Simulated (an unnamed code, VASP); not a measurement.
# Al36Ga11N48 (V_Ga): VASP beside the unnamed code, part 2 of 2

One calculation is typed for both programs; each brings its own data sets. How far apart do they land? Of the first pair: The structure shown is the start of the unnamed-code relaxation below; VASP solves that cell, so the two are compared at the walk's first step.

VASP 6.6.1 and the unnamed code.

So far. Step 3 (VASP: single point, PBEsol, start cell, pair 1): The run ends at a pressure of 0.44 GPa, with forces up to 2.2 eV/Å.

**6. VASP: single point, PBEsol, relaxed atoms in a fixed cell, pair 2**

Level of this step: PBEsol, spin-polarised from a ferrimagnetic start; plane waves and PAW (Al, Ga_d, N) (VASP).

The same cell, functional and mesh now go to VASP, with its own data sets.

File INCAR:

```
SYSTEM = Al36Ga11N48
PREC = Accurate
ENCUT = 520
EDIFF = 1E-06
NELM = 200
ISMEAR = 0
SIGMA = 0.01
LREAL = Auto
ALGO = Normal
GGA = PS
NBANDS = 312
ISPIN = 2
MAGMOM = 0 -0 -0 -0 -0 -0 -0 -0 -0 -0 -0 -0 -0 -0 -0 -0 -0 -0 0 0 -0 0 0 0 -0 0 -0 0 0 0 0 0 0 0 0 -0 -0 -0 -0 -0 -0 -0 0 0 0 0 -0 0 0 -0 0 0 0 0 -0 0 0 -0.04 0 0 0 0 -0 0.01 0 -0.04 -0.04 -0 0 0 0 -0 -0 0.08 -0 0 -0 0.01 0.04 -0 -0 0.34 0 0 -0 0.03 0.03 -0.49 -0 0.37 0.37 -0 -0 0.04 0
LORBIT = 11
LWAVE = .FALSE.
LCHARG = .FALSE.
ISIF = 2
ISYM = 0
NUPDOWN = 1
LASPH = .TRUE.
GGA_COMPAT = .FALSE.
NCORE = 2
```

File POSCAR:

```
Al36Ga11N48
1.0
   10.0869203600      0.0000000000      0.0002527800
    0.0000000000      9.3901567800      0.0000000000
   -0.0064481600      0.0000000000     10.8360190400
Al Ga N
36 11 48
Direct
    0.2497966340      0.1665870471      0.0831682721
    0.0002381747      0.1665981256      0.4166992248
    0.0009351391      0.9999196356      0.1654571967
[... 4 atom lines left out ...]
    0.0004735020      0.5011392448      0.4162728242
    0.0009484439      0.3332475673      0.1654213975
[... 4 atom lines left out ...]
    0.0008769928      0.8320276132      0.4163411678
    0.0013561082      0.6665986138      0.1665115027
[... 2 atom lines left out ...]
    0.0006164324      0.6664611411      0.6657429063
[... 2 atom lines left out ...]
    0.5000480721      0.0003933525      0.1655681313
[... 3 atom lines left out ...]
    0.7493343211      0.4984223066      0.0843978683
    0.5015779560      0.4966464164      0.4192256078
    0.5000941073      0.3330187722      0.1656053644
    0.7490213058      0.5015016139      0.5842689771
[... 2 atom lines left out ...]
    0.7491248481      0.8350918502      0.0847440529
    0.5016978623      0.8367507083      0.4192094962
    0.5015684850      0.6666639908      0.1624891944
    0.7489514837      0.8313164026      0.5845279234
[... 1 atom line left out ...]
    0.4999848562      0.6665491445      0.6663408813
[... 6 atom lines left out ...]
    0.7489140393      0.9982435832      0.3307822941
[... 1 atom line left out ...]
    0.7489687656      0.3358631871      0.3309815225
[... 2 atom lines left out ...]
    0.0565049852      0.9999741958      0.3324956637
[... 7 atom lines left out ...]
    0.0563351059      0.3331414278      0.3324890210
    0.0623120282      0.4994459632      0.0833755904
    0.3127223336      0.4990379740      0.4202722869
[... 2 atom lines left out ...]
    0.0618015428      0.5002662175      0.5833453632
[... 2 atom lines left out ...]
    0.0575874259      0.6665728269      0.3327282310
    0.0624065088      0.8337286215      0.0834225036
    0.3128853981      0.8341558320      0.4203047093
    0.3118288592      0.6665863028      0.1619764693
[... 1 atom line left out ...]
    0.0619729412      0.8326705133      0.5834257702
[... 2 atom lines left out ...]
    0.5554685426      0.0007360586      0.3324870560
[... 2 atom lines left out ...]
    0.8120131677      0.0010074733      0.1622866871
[... 3 atom lines left out ...]
    0.8112213632      0.9995663567      0.6634377532
    0.5554430384      0.3326228694      0.3325563231
    0.5609507527      0.4990821807      0.0830012400
    0.8161426710      0.4885447910      0.4255590614
    0.8120059053      0.3324668035      0.1622934340
[... 1 atom line left out ...]
    0.5606389210      0.4997580610      0.5847362986
    0.8122821018      0.4990718436      0.9199319766
    0.8111522188      0.3329571209      0.6631747563
    0.5337235163      0.6666729002      0.3333461239
    0.5608708861      0.8342850349      0.0829948003
    0.8164355417      0.8452706276      0.4257808036
    0.8166798394      0.6668217844      0.1490696014
[... 1 atom line left out ...]
    0.5606972490      0.8333811837      0.5847744907
    0.8124326015      0.8337847298      0.9202276058
    0.8115908235      0.6664048163      0.6644994087
```

File KPOINTS:

```
Points of the shifted mesh
1
Reciprocal
 0.2500000000  0.2500000000  0.2500000000 1
```

The projector-augmented-wave data sets are Al, Ga_d and N (PBE family, release 64).

On the command line:

```sh
$ mpirun -np 8 vasp_std
```

Numbers of over 12 decimals in the logs are rounded to 6 here.

Log:

```text
[banner, memory and clock lines left out]
running    8 mpi-ranks, on    1 nodes
[...]
[... a notice as in an earlier step ...]

 LDA part: xc-table for (Slater+PW92), standard interpolation
 POSCAR, INCAR and KPOINTS ok, starting setup
[...]
entering main loop
       N       E                     dE             d eps       ncg     rms          rms(c)
DAV:   1     0.690270763421E+04    0.69027E+04   -0.17927E+05  1248   0.194E+03
DAV:   2     0.128226618716E+04   -0.56204E+04   -0.52546E+04  1280   0.572E+02
DAV:   3    -0.581921606593E+03   -0.18642E+04   -0.17276E+04  1768   0.245E+02
DAV:   4    -0.796370722099E+03   -0.21445E+03   -0.21098E+03  1720   0.902E+01
[...]
DAV:  19    -0.709615264321E+03    0.16135E-05   -0.47054E-05  1720   0.250E-02    0.109E-02
DAV:  20    -0.709615265042E+03   -0.72087E-06   -0.13343E-05  1544   0.216E-02    0.680E-03
DAV:  21    -0.709615265115E+03   -0.73174E-07   -0.40964E-06  1112   0.617E-03
   1 F= -.70961527E+03 E0= -.70961527E+03  d E =-.215335E-15  mag=     1.0000
```

From OUTCAR (step 6):

```text
  FREE ENERGIE OF THE ION-ELECTRON SYSTEM (eV)
  ---------------------------------------------------
  free  energy   TOTEN  =      -709.6152651149 eV

  energy  without entropy=     -709.6152651149  energy(sigma->0) =     -709.61526511

 magnetization (x)
# of ion       s       p       d       tot
------------------------------------------
    1        0.000   0.000   0.000   0.000
    2       -0.000  -0.000   0.000  -0.001
    3       -0.000   0.000   0.000  -0.000
    4       -0.000  -0.000   0.000  -0.000
    5       -0.000  -0.000   0.000  -0.000
    6       -0.000  -0.000   0.000  -0.000
    7        0.000  -0.000   0.000  -0.000
    8       -0.001  -0.002   0.000  -0.004
    9       -0.000  -0.000   0.000  -0.000
   10       -0.000  -0.001   0.000  -0.001
   11       -0.000  -0.000   0.000  -0.000
   12       -0.000  -0.000   0.000  -0.000
   13        0.000  -0.000   0.000  -0.000
[...]
--------------------------------------------------
tot          0.013   0.662   0.026   0.701
```

The run ends at a pressure of 0.33 GPa, with forces up to 0.024 eV/Å.

**7. Comparison**

What differs besides the data sets and the points named for the pairs above, as far as they apply: site moments are counted in spheres of each program's own size. Total energies have different zeros and are not compared.

Both answers:

```tsv
quantity	unnamed code	VASP	difference
total moment, fixed by the input (μB)	1.00	1.00	0.00
moment on N88 (μB)	-0.49	-0.47	-0.02
moment on N90 (μB)	0.37	0.36	+0.01
moment on N91 (μB)	0.37	0.35	+0.01
moment on N82 (μB)	0.34	0.33	+0.01
moment on N74 (μB)	0.08	0.07	0.00
```

The largest component of a force difference here is 15 meV/Å.

**8. The unnamed code: relaxation, PBEsol**

The two programs are compared at the cell with which this relaxation starts, whose forces are those of its first step.

The structure compared here is the start of the unnamed-code relaxation; VASP solves that cell, so the two are compared at the walk's first step.

File input.yaml:

```yaml
crystal:
  lattice:
    - [5.04346018, 0.0, 0.00012639]
    - [0.0, 3.13005226, 0.0]
    - [-0.00322408, 0.0, 5.41800952]
  atoms:
    - { symbol: Al, position: [0.50022857, 0.5, 0.16733093] }
    - { symbol: Al, position: [0.00091951, 0.5, 0.83480524] }
    - { symbol: Al, position: [0.00108727, 0.0, 0.33169215] }
    - { symbol: Ga, position: [0.49941951, 0.0, 0.66620202] }
    - { symbol: "N", position: [0.11117457, 0.0, 0.66632662] }
    - { symbol: "N", position: [0.12245535, 0.5, 0.16715505] }
    - { symbol: "N", position: [0.6251239, 0.5, 0.84019356] }
    - { symbol: "N", position: [0.62319033, 0.0, 0.32629544] }
  supercell: [2, 3, 2]
  defects: [{ vacancy: 83 }]
total_charge: -2
basis:
  ecutwfc: 420
  xc_grid: 2
hamiltonian:
  xc: pbesol
kpoints:
  mp_grid: { grid: [1, 1, 1], shift: [0.25, 0.25, 0.25] }
magnetization:
  spin_polarized: true
  initial_magnetization: 1
  spin_locking: { lock_magnetization: hard }
scf:
  occupations: { method: fixed }
  max_iter: 100
output:
  forces: true
  charged_corrections: { epsilon: [4.99, 4.79, 4.8], static_epsilon: [9.98, 8.63, 8.67] }
relax:
  f_tol: 0.02
  max_steps: 80
  random_displacement: { amplitude: 0.05, seed: 972 }
checkpoint:
  write: "../qm2_M1.relax.run"
  compress: false
  write_wavefunctions: true
  write_every: 100000
```

On the command line:

```sh
$ dft run input.yaml --threads 4 --pin off --max-ram 14131MiB --backend cpu --events-out ev --progress --plain --runs-dir out
```

Log:

```text
[...]
Crystal: 95 atoms, lattice volume = 1026.364 Å³
Basis set: ecut = 420 eV, 20007 PW (Γ), exchange–correlation on 144×128×150 points (8 copies of the dense FFT grid, shifted against one another)
Bands: 342, of which v1, the nominal top of the filled ones, is band 247 counted from 1 (246 counted from 0)
Symmetry: 1 space group operations
k-points: 1
[...]
Starting moments: Σ|m| = 1 μB on 95 of 95 sites
[...]
- { symbol: Ga, position: [0.748643, 0.331711, 0.833496] }
[...]
- { symbol: Al, position: [0.505679, 0.666022, 0.170177] }
[...]
- { symbol: Al, position: [0.749536, 0.832105, 0.583061] }
    - { symbol: Al, position: [0.501019, 0.832643, 0.918638] }
    - { symbol: Al, position: [0.500781, 0.666135, 0.666231] }
    - { symbol: Ga, position: [0.750313, 0.666092, 0.835173] }
    - { symbol: N, position: [0.555399, 0.666056, 0.833907] }
    - { symbol: N, position: [0.560450, 0.833253, 0.585466] }
    - { symbol: N, position: [0.811232, 0.835482, 0.918749] }
    - { symbol: N, position: [0.811075, 0.666189, 0.664811] }
```

The job ended after 5.4 min (4 threads of Arm Neoverse V2, shared host; peak memory 3.8 GiB).

**9. VASP: single point, PBEsol, start cell, pair 3**

The same cell, functional and mesh now go to VASP, with its own data sets.

File INCAR:

```
SYSTEM = Al36Ga11N48
PREC = Accurate
ENCUT = 520
EDIFF = 1E-06
NELM = 200
ISMEAR = 0
SIGMA = 0.01
LREAL = Auto
ALGO = Normal
GGA = PS
NELECT = 493
NBANDS = 320
ISPIN = 2
MAGMOM = 0 -0 0 -0 -0 -0 0 0 0 0 -0 0 0 0 -0 0 -0 0 -0 -0 -0 -0 0 -0 0 -0 -0 -0 0 -0 0 -0 0 -0 0 -0 0 0 0 0 0 0 0 0 0 0 0 0 -0 0 -0 0 -0 0 0 0 0 0 0 0 0 0 0 0.01 0 0 0.01 0 0 0 0 -0 0 0.07 0 0 -0 0 0.01 0 0 0.25 0 0 -0 0 0.01 0.07 0 0.23 0.02 -0 -0 0 0
LORBIT = 11
LWAVE = .FALSE.
LCHARG = .FALSE.
ISIF = 2
ISYM = 0
NUPDOWN = 1
LASPH = .TRUE.
GGA_COMPAT = .FALSE.
NCORE = 2
```

File POSCAR:

```
Al36Ga11N48
1.0
   10.0869203595      0.0000000000      0.0002527838
    0.0000000000      9.3901567821      0.0000000000
   -0.0064481587      0.0000000000     10.8360190400
Al Ga N
36 11 48
Direct
    0.2545690033      0.1645710541      0.0845610040
    0.9964313614      0.1672407646      0.4147581215
    0.9974169775      0.9958816449      0.1661339507
[... 4 atom lines left out ...]
    0.0012808685      0.4964336707      0.4207431400
    0.9986615948      0.3289192153      0.1677398620
[... 4 atom lines left out ...]
    0.0029397062      0.8289452648      0.4161780484
    0.9990673274      0.6620756335      0.1639546986
[... 2 atom lines left out ...]
    0.0006084594      0.6614181365      0.6666215535
[... 2 atom lines left out ...]
    0.4997129684      0.9981811805      0.1701128130
[... 3 atom lines left out ...]
    0.7529646113      0.4989110521      0.0873222591
    0.4983706552      0.5048197927      0.4176555064
    0.4974006441      0.3296508324      0.1674405756
    0.7505411521      0.5046509989      0.5858769029
[... 2 atom lines left out ...]
    0.7463350648      0.8304912453      0.0853514870
    0.4964748881      0.8306972057      0.4158795294
    0.4984047671      0.6648283032      0.1696906405
    0.7488888955      0.8321668297      0.5880200717
[... 1 atom line left out ...]
    0.5001544690      0.6701904075      0.6624055885
[... 6 atom lines left out ...]
    0.7502974703      0.9969016492      0.3368138542
[... 1 atom line left out ...]
    0.7501642531      0.3292932239      0.3360769631
[... 2 atom lines left out ...]
    0.0581330294      0.9964486216      0.3306738657
[... 7 atom lines left out ...]
    0.0605332758      0.3333367134      0.3328596678
    0.0641449429      0.5002935637      0.0873009527
    0.3101844421      0.4997767459      0.4160512799
[... 2 atom lines left out ...]
    0.0573476754      0.5002870675      0.5864362622
[... 2 atom lines left out ...]
    0.0598160266      0.6655411773      0.3353665092
    0.0621462369      0.8301530188      0.0871787219
    0.3159595210      0.8313640742      0.4229928089
    0.3150138637      0.6692991550      0.1655907361
[... 1 atom line left out ...]
    0.0593087141      0.8284254651      0.5834651069
[... 2 atom lines left out ...]
    0.5587078042      0.0013641945      0.3365495902
[... 2 atom lines left out ...]
    0.8076746427      0.9993222690      0.1659074081
[... 3 atom lines left out ...]
    0.8078228235      0.9989659385      0.6660017640
    0.5514694586      0.3339217941      0.3356786827
    0.5632224479      0.4961844736      0.0809497126
    0.8141852275      0.5037579361      0.4229964132
    0.8074170201      0.3358346483      0.1619344606
[... 1 atom line left out ...]
    0.5634949318      0.4953341151      0.5828796105
    0.8090160229      0.4964792504      0.9190518637
    0.8107913364      0.3366959757      0.6666458428
    0.5539836715      0.6669494605      0.3288032209
    0.5618791580      0.8378358512      0.0859653312
    0.8159144654      0.8304128654      0.4178298075
    0.8144298035      0.6630210916      0.1610639589
[... 1 atom line left out ...]
    0.5652373601      0.8362193712      0.5825284262
    0.8160357169      0.8298650577      0.9187563885
    0.8143781743      0.6623102409      0.6637223607
```

KPOINTS is that of step 6.

On the command line:

```sh
$ mpirun -np 8 vasp_std
```

Log:

```text
[... set-up lines as in an earlier step ...]
 entering main loop
       N       E                     dE             d eps       ncg     rms          rms(c)
DAV:   1     0.684265322454E+04    0.68427E+04   -0.17924E+05  1280   0.190E+03
DAV:   2     0.118246415205E+04   -0.56602E+04   -0.52815E+04  1328   0.558E+02
DAV:   3    -0.588005013221E+03   -0.17705E+04   -0.16329E+04  1832   0.237E+02
DAV:   4    -0.786533314168E+03   -0.19853E+03   -0.19550E+03  1768   0.866E+01
DAV:   5    -0.798578288167E+03   -0.12045E+02   -0.11984E+02  2016   0.242E+01BRMIX: very serious problems
 the old and the new charge density differ
 old charge density:   491.00000 new  493.00000
    0.558E+01
DAV:   6    -0.693074710543E+03    0.10550E+03   -0.37775E+02  2264   0.587E+01    0.192E+01
DAV:   7    -0.694636485486E+03   -0.15618E+01   -0.41373E+01  1552   0.131E+01    0.144E+01
DAV:   8    -0.694252388045E+03    0.38410E+00   -0.16406E+01  1904   0.101E+01    0.101E+01
DAV:   9    -0.694187006454E+03    0.65382E-01   -0.24280E+00  1616   0.429E+00    0.581E+00
[...]
DAV:  24    -0.693688349793E+03    0.46202E-05   -0.50214E-05  1464   0.959E-03    0.106E-02
DAV:  25    -0.693688350794E+03   -0.10009E-05   -0.65358E-06   976   0.646E-03    0.554E-03
DAV:  26    -0.693688350743E+03    0.50997E-07   -0.93737E-07   784   0.482E-03
   1 F= -.69368835E+03 E0= -.69368789E+03  d E =-.925735E-03  mag=     1.0000
```

Parts of OUTCAR (step 9):

```text
  FREE ENERGIE OF THE ION-ELECTRON SYSTEM (eV)
  ---------------------------------------------------
  free  energy   TOTEN  =      -693.6883507427 eV

  energy  without entropy=     -693.6874250075  energy(sigma->0) =     -693.68788788

 magnetization (x)
# of ion       s       p       d       tot
------------------------------------------
    1       -0.000   0.000   0.000   0.000
    2       -0.000  -0.000   0.000  -0.000
    3       -0.000   0.000   0.000   0.000
    4       -0.000  -0.000   0.000  -0.000
    5       -0.000  -0.000   0.000  -0.000
    6       -0.000  -0.000   0.000  -0.000
    7       -0.000   0.000   0.000   0.000
    8       -0.001  -0.000   0.000  -0.001
    9       -0.000   0.000   0.000   0.000
   10       -0.000   0.000   0.000   0.000
   11       -0.000  -0.000   0.000  -0.000
   12       -0.000  -0.000   0.000  -0.000
   13       -0.000   0.000   0.000   0.000
[...]
--------------------------------------------------
tot          0.026   0.642   0.012   0.681
```

The run ends at a pressure of 3.40 GPa, with forces up to 3.1 eV/Å.

**10. Side by side**

Forces on 10 of the 95 atoms, those with the largest forces and the largest differences (eV/Å; atoms numbered as in POSCAR):

```tsv
atom	unnamed code x, y, z	VASP x, y, z
Al15	-1.450, 0.463, 1.424	-1.443, 0.460, 1.437
Al31	1.204, -1.209, 1.180	1.205, -1.205, 1.181
Al32	2.301, -0.939, -0.679	2.317, -0.928, -0.672
Al33	1.912, -0.021, 0.203	1.913, -0.017, 0.172
Al34	1.066, -0.675, -2.075	1.080, -0.677, -2.088
Ga45	-0.614, 3.036, -0.228	-0.602, 3.026, -0.217
N74	-0.231, -0.715, 0.989	-0.259, -0.703, 0.968
N82	0.288, -2.127, 0.323	0.301, -2.128, 0.318
N90	0.178, 1.406, 1.571	0.162, 1.416, 1.586
N94	-0.866, 1.138, 0.432	-0.891, 1.128, 0.428
```

The forces differ by 8.0 meV/Å r.m.s., which is 1.0 % of the r.m.s. force of 0.779 eV/Å (both taken over all components). Moments aren't recorded for both runs of this pair, so they may hold unlike magnetic states. The cell carries a charge of -2 e against a uniform background, so its pressure also hangs on how the neutralising background is counted, and in a defect's cell a gap may be the spacing between its levels.

**11. What came out**

```json
{
 "r.m.s. force difference (single point, PBEsol, start cell, pair 1)": "1.1 % of the r.m.s. force",
 "difference in moment on N88 (single point, PBEsol, relaxed atoms in a fixed cell, pair 2)": "-0.023 μB",
 "r.m.s. force difference (single point, PBEsol, start cell, pair 3)": "1.0 % of the r.m.s. force"
}
```

What this shows: The r.m.s. force difference is 1.1 % of the r.m.s. force (single point, PBEsol, start cell, pair 1), within the 3 % picked in this series as the mark of a large difference. 1 further pair of this series is not shown here. Such differences can come from data sets, numerical settings and the points named under the comparisons, not from the functional's error against experiment.

[Lines on the potential files, build, host, timing and source positions are cut from VASP's logs without a mark.]

[Logs are printed without paths, hosts, clocks, repeated set-up lines and the standing remarks that a program may print on its own settings, such as how far it seeks lower states.]

[Hosts, paths, dates, database ids (printed as entryN), source tags and the programs' standing remarks are cut or masked in the printed files.]

[VASP runs that did not converge can be left out without a line of their own.]
